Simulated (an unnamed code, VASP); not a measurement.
# SnS2 (Berndtite-2T): VASP beside the unnamed code, part 2 of 2

One calculation is typed for both programs; each brings its own data sets and cutoff. How far apart do they land?

VASP 6.6.1 and the unnamed code.

So far: Set-up; the unnamed code: band structure, HSE06; VASP: band structure, HSE06.

The database entry behind the starting cell differs from later determinations by our own check (c about 0.5 % short), so it need not match the best structure at ambient conditions.

## Step 4: Side by side

Known differences besides the potentials themselves: exact exchange at q = 0 is treated differently, which shows on coarse meshes; VASP keeps PBE cores, the unnamed code makes them for the functional; the cutoff is 420 eV in the unnamed code and 400 eV in VASP; VASP takes a coarser grid for exact exchange (PRECFOCK = Fast). Total energies have different zeros and are not compared.

Compared:

| quantity | unnamed code | VASP | difference |
| --- | --- | --- | --- |
| gap over the path points (eV) | 2.322 | 2.327 | -0.005 |

Forces (eV/Å; atoms numbered as in POSCAR):

| atom | unnamed code x, y, z | VASP x, y, z |
| --- | --- | --- |
| Sn1 | 0.000, 0.000, 0.000 | 0.000, 0.000, 0.000 |
| S2 | 0.000, 0.000, -0.282 | 0.000, 0.000, -0.293 |
| S3 | 0.000, 0.000, 0.282 | 0.000, 0.000, 0.293 |

Levels at points of the path, from each program's valence-band top (eV; 4 filled, then empty):

| k (reciprocal lattice) | unnamed code | VASP |
| --- | --- | --- |
| 0.000 0.000 0.000 | -0.70 -0.37 -0.37 -0.02 2.96 4.63 6.57 | -0.69 -0.36 -0.36 -0.02 2.99 4.65 6.59 |
| 0.400 0.000 0.000 | -3.10 -2.67 -0.82 -0.26 2.75 5.62 7.09 | -3.10 -2.66 -0.82 -0.25 2.76 5.65 7.10 |
| 0.400 0.200 0.000 | -3.63 -3.02 -1.47 -1.21 3.05 7.38 7.46 | -3.62 -3.01 -1.46 -1.21 3.06 7.41 7.48 |
| 0.200 0.200 0.000 | -3.77 -1.83 -1.56 -0.37 3.58 7.23 7.38 | -3.77 -1.82 -1.55 -0.37 3.58 7.25 7.41 |
| 0.067 0.067 0.000 | -1.53 -0.53 -0.38 0.00 3.70 5.38 6.18 | -1.52 -0.52 -0.37 0.00 3.72 5.40 6.20 |
| 0.000 0.000 0.100 | -0.71 -0.35 -0.35 -0.24 3.12 4.64 6.54 | -0.70 -0.34 -0.34 -0.24 3.15 4.66 6.56 |
| 0.000 0.000 0.500 | -0.79 -0.79 -0.22 -0.22 4.17 4.72 6.28 | -0.78 -0.78 -0.21 -0.21 4.20 4.74 6.30 |
| 0.400 0.000 0.500 | -2.49 -1.99 -0.95 -0.62 2.55 5.82 6.88 | -2.48 -2.00 -0.94 -0.61 2.56 5.85 6.89 |
| 0.400 0.200 0.500 | -4.02 -3.10 -0.56 -0.39 3.62 6.36 6.85 | -4.01 -3.09 -0.56 -0.39 3.63 6.37 6.87 |
| 0.200 0.200 0.500 | -3.28 -2.31 -0.81 -0.74 3.77 6.47 7.51 | -3.28 -2.30 -0.80 -0.73 3.78 6.48 7.53 |

The forces differ by 5.3 meV/Å r.m.s., which is 3.8 % of the r.m.s. force of 0.14 eV/Å (both taken over all components). Among the levels compared at these points, filled levels agree within 14 meV and empty ones within 31 meV.

## Step 5: unnamed code: band structure, HSEsol

The same path points are solved in both programs, so levels can be compared one by one.

File input.yaml:

```yaml
crystal:
  lattice:
    - [3.639, 0.0, 0.0]
    - [-1.8195, 3.1514664444, 0.0]
    - [0.0, 0.0, 5.868]
  atoms:
    - { symbol: Sn, position: [0.0, 0.0, 0.0] }
    - { symbol: S, position: [0.3333333333, 0.6666666667, 0.25] }
    - { symbol: S, position: [0.6666666667, 0.3333333333, 0.75] }
hamiltonian:
  xc:
    exchange: hjs_pbesol
    correlation: pbesol
    exx: { coeff: 0.25, omega: 0.2 }
  pseudopotentials: { kind: paw }
kpoints:
  mp_grid: { grid: [4, 4, 3] }
  band_path:
    path:
      - [0.0, 0.0, 0.0]
      - [0.4, 0.0, 0.0]
      - [0.4, 0.2, 0.0]
      - [0.2, 0.2, 0.0]
      - [0.06667, 0.06667, 0.0]
      - [0.0, 0.0, 0.1]
      - [0.0, 0.0, 0.5]
      - [0.4, 0.0, 0.5]
      - [0.4, 0.2, 0.5]
      - [0.2, 0.2, 0.5]
      - [0.5, 0.0, 0.4]
      - [0.5, 0.0, 0.3]
      - [0.33333, 0.33333, 0.0]
      - [0.33333, 0.33333, 0.5]
    npoints: 1
scf:
  occupations: { method: gaussian, width: 0.02 }
  n_extra_bands: 7
output:
  forces: true
  stress: true
  eigenvalues: true
```

Launch:

```
$ dft run input.yaml --threads 4 --pin off --max-ram 9216MiB --backend cpu --events-out ev --progress --plain --runs-dir out
```

Numbers of over 12 decimals in the logs are rounded to 6 here.

Log:

```text
[...]
Crystal: 3 atoms, lattice volume = 67.295 Å³
Basis set: ecut = 420 eV, 1315 PW (Γ), exchange–correlation on 50×50×80 points (8 copies of the dense FFT grid, shifted against one another)
Bands: 20, of which v1, the nominal top of the filled ones, is band 13 counted from 1 (12 counted from 0)
Symmetry: 12 space group operations
[...]
k-points: 9 of 48
[...]
--- Band table (eV; the first three rows and the last of 9) ---
  k-point 0: bands = [... 9 lower, 5.2727, 5.6125, 5.6125, 5.9605, 8.8238, 10.4925, 12.4670, 12.4670, ... 3 higher]
  k-point 1: bands = [... 9 lower, 5.1953, 5.1953, 5.7300, 5.7300, 9.8173, 10.5675, 12.2423, 12.2423, ... 3 higher]
  k-point 2: bands = [... 9 lower, 3.6028, 3.9224, 5.7568, 5.8534, 9.5057, 11.6457, 13.2829, 13.3545, ... 3 higher]
  k-point 8: bands = [... 9 lower, 2.1430, 3.0303, 4.7804, 5.6385, 9.6641, 12.2562, 13.3246, 14.1765, ... 3 higher]
[key lines of the parts left out:]
Free energy (F): -7756.278322 eV
Fermi energy:    7.082587 eV
P = ⅓ Tr σ = -0.7556 GPa (-7.556 kbar)
```

The job ended after 28 s (4 threads of Arm Neoverse V1, shared host; peak memory 0.76 GiB; 1.7 min of CPU time).

## Step 6: VASP: band structure, HSEsol

The same cell, functional, mesh and smearing now go to VASP, with its own data sets and cutoff.

The run reads the wave functions of an earlier VASP run, which isn't shown here.

File INCAR:

```
SYSTEM = SnS2
PREC = Accurate
ENCUT = 400
EDIFF = 1E-06
NELM = 100
ISMEAR = 0
SIGMA = 0.02
LREAL = .FALSE.
ALGO = Normal
LHFCALC = .TRUE.
AEXX = 0.25
GGA = PS
HFSCREEN = 0.2
LASPH = .TRUE.
NBANDS = 19
PRECFOCK = Fast
LORBIT = 11
LWAVE = .FALSE.
LCHARG = .FALSE.
KPAR = 4
```

File POSCAR:

```
SnS2
1.0
    3.6390000000      0.0000000000      0.0000000000
   -1.8195000000      3.1514664444      0.0000000000
    0.0000000000      0.0000000000      5.8680000000
Sn S
1 2
Direct
    0.0000000000      0.0000000000      0.0000000000
    0.3333333333      0.6666666667      0.2500000000
    0.6666666667      0.3333333333      0.7500000000
```

File KPOINTS:

```
Automatic mesh
0
Gamma
4 4 3
0 0 0
```

File KPOINTS_OPT:

```
Line mode
6
Line-mode
Reciprocal
  0.00000000   0.00000000   0.00000000 GAMMA
  0.50000000   0.00000000   0.00000000 M

  0.50000000   0.00000000   0.00000000 M
  0.33333333   0.33333333   0.00000000 K

  0.33333333   0.33333333   0.00000000 K
  0.00000000   0.00000000   0.00000000 GAMMA

  0.00000000   0.00000000   0.00000000 GAMMA
  0.00000000   0.00000000   0.50000000 A

  0.00000000   0.00000000   0.50000000 A
  0.50000000   0.00000000   0.50000000 L

  0.50000000   0.00000000   0.50000000 L
  0.33333333   0.33333333   0.50000000 H

  0.33333333   0.33333333   0.50000000 H
  0.00000000   0.00000000   0.50000000 A

  0.50000000   0.00000000   0.50000000 L
  0.50000000   0.00000000   0.00000000 M

  0.33333333   0.33333333   0.00000000 K
  0.33333333   0.33333333   0.50000000 H
```

Potentials, in the order of the species: Sn_d and S (PBE family, release 64).

Launch:

```
$ mpirun -np 4 vasp_std
```

Log:

```text
[banner, memory and clock lines left out]
running    4 mpi-ranks, on    1 nodes
[...]
|                                                                             |
|               ----> ADVICE to this user running VASP <----                  |
|                                                                             |
|     You enforced a specific xc type in the INCAR file but a different       |
|     [... a line on the potential file left out ...]
|     I HOPE YOU KNOW WHAT YOU ARE DOING!                                     |
|                                                                             |

 LDA part: xc-table for (Slater+PW92), standard interpolation
 found WAVECAR, reading the header
 POSCAR, INCAR and KPOINTS ok, starting setup
[...]
reading WAVECAR
 the WAVECAR file was read successfully
 initial charge from wavefunction
 entering main loop
       N       E                     dE             d eps       ncg     rms          rms(c)
[...]
DAV:   8    -0.168913065676E+02    0.14129E-05   -0.13760E-06   272   0.923E-03    0.316E-02
DAV:   9    -0.168913062024E+02    0.36516E-06   -0.61028E-07   210   0.627E-03
   1 F= -.16891306E+02 E0= -.16891306E+02  d E =-.380348E-15
 Start KPOINTS_OPT (optional k-point list driver)
k-point batch [1-9\54]
       N       E                     dE             ncg
DAV:   1     0.363860178819E+03   -0.42208E+04      348
DAV:   2    -0.157917863945E+04   -0.19430E+04      372
DAV:   3    -0.183713034147E+04   -0.25795E+03      399
DAV:   4    -0.185542909679E+04   -0.18299E+02      408
DAV:   5    -0.185587878278E+04   -0.44969E+00      499
DAV:   6    -0.185588542617E+04   -0.66434E-02      468
DAV:   7    -0.185588551867E+04   -0.92501E-04      513
DAV:   8    -0.185588551950E+04   -0.82906E-06      374
[...]
k-point batch [46-54\54]
       N       E                     dE             ncg
DAV:   1     0.123370910440E+03   -0.72768E+04      356
DAV:   2    -0.170264881081E+04   -0.18260E+04      375
DAV:   3    -0.191137534301E+04   -0.20873E+03      399
DAV:   4    -0.192031756954E+04   -0.89422E+01      443
DAV:   5    -0.192055921505E+04   -0.24165E+00      505
DAV:   6    -0.192056369591E+04   -0.44809E-02      500
DAV:   7    -0.192056375371E+04   -0.57798E-04      529
DAV:   8    -0.192056375418E+04   -0.46982E-06      401
```

From OUTCAR (step 6):

```text
 POSITION                                       TOTAL-FORCE (eV/Angst)
 -----------------------------------------------------------------------------------
      0.00000      0.00000      0.00000        -0.000000      0.000000      0.000000
     -0.00000      2.10098      1.46700         0.000000     -0.000000     -0.377332
      1.81950      1.05049      4.40100        -0.000000      0.000000      0.377332
 -----------------------------------------------------------------------------------
    total drift:                                0.000000      0.000002      0.000001

  FREE ENERGIE OF THE ION-ELECTRON SYSTEM (eV)
  ---------------------------------------------------
  free  energy   TOTEN  =       -16.8913062024 eV

  energy  without entropy=      -16.8913062024  energy(sigma->0) =      -16.89130620

[... 2 parts as in an earlier step ...]

[... 1 further part left out ...]
[key lines of the parts left out:]
E-fermi :   4.2090
```

## Step 7: Differences

Both answers:

| quantity | unnamed code | VASP | difference |
| --- | --- | --- | --- |
| gap over the path points (eV) | 2.225 | 2.232 | -0.007 |

Forces (eV/Å; atoms numbered as in POSCAR):

| atom | unnamed code x, y, z | VASP x, y, z |
| --- | --- | --- |
| Sn1 | 0.000, 0.000, 0.000 | 0.000, 0.000, 0.000 |
| S2 | 0.000, 0.000, -0.371 | 0.000, 0.000, -0.377 |
| S3 | 0.000, 0.000, 0.371 | 0.000, 0.000, 0.377 |

Levels at points of the path, from each program's valence-band top (eV; 4 filled, then empty):

| k (reciprocal lattice) | unnamed code | VASP |
| --- | --- | --- |
| 0.000 0.000 0.000 | -0.71 -0.37 -0.37 -0.02 2.84 4.51 6.49 | -0.70 -0.36 -0.36 -0.02 2.88 4.54 6.51 |
| 0.400 0.000 0.000 | -3.14 -2.70 -0.84 -0.26 2.67 5.51 6.98 | -3.14 -2.68 -0.85 -0.25 2.68 5.53 7.00 |
| 0.400 0.200 0.000 | -3.67 -3.05 -1.50 -1.24 2.97 7.29 7.34 | -3.66 -3.05 -1.49 -1.24 2.98 7.32 7.37 |
| 0.200 0.200 0.000 | -3.81 -1.85 -1.59 -0.38 3.51 7.14 7.29 | -3.81 -1.85 -1.58 -0.38 3.52 7.16 7.32 |
| 0.067 0.067 0.000 | -1.55 -0.54 -0.38 0.00 3.61 5.28 6.08 | -1.54 -0.53 -0.37 0.00 3.63 5.30 6.10 |
| 0.000 0.000 0.100 | -0.72 -0.35 -0.35 -0.25 3.01 4.52 6.46 | -0.71 -0.34 -0.34 -0.25 3.04 4.55 6.48 |
| 0.000 0.000 0.500 | -0.80 -0.80 -0.22 -0.22 4.09 4.60 6.19 | -0.79 -0.79 -0.21 -0.21 4.12 4.62 6.21 |
| 0.400 0.000 0.500 | -2.51 -2.02 -0.97 -0.63 2.46 5.71 6.77 | -2.50 -2.02 -0.97 -0.62 2.47 5.74 6.79 |
| 0.400 0.200 0.500 | -4.06 -3.13 -0.57 -0.40 3.55 6.25 6.76 | -4.05 -3.13 -0.56 -0.39 3.56 6.27 6.78 |
| 0.200 0.200 0.500 | -3.31 -2.33 -0.82 -0.76 3.71 6.37 7.42 | -3.31 -2.33 -0.81 -0.75 3.71 6.38 7.45 |

The forces differ by 2.9 meV/Å r.m.s., which is 1.6 % of the r.m.s. force of 0.18 eV/Å (both taken over all components). Among the levels compared at these points, filled levels agree within 12 meV and empty ones within 32 meV.

## Step 8: Summary of results

```json
{
  "difference in gap over the path points (band structure, HSE06)": "-0.0054 eV",
  "difference in gap over the path points (band structure, HSEsol)": "-0.0074 eV"
}
```

The difference in gap over the path points is -0.0074 eV (band structure, HSEsol), within the 0.08 eV picked in this series as the mark of a large difference. How closely two codes agree says nothing of how well the functional describes the real material.

[Lines on the potential files, build, host, timing and source positions are cut from VASP's logs without a mark.]

[Logs are printed without paths, hosts, clocks, repeated set-up lines and the standing remarks that a program may print on its own settings, such as how far it seeks lower states.]

[Hosts, paths, dates, database ids (printed as entryN), source tags and the programs' standing remarks are cut or masked in the printed files.]
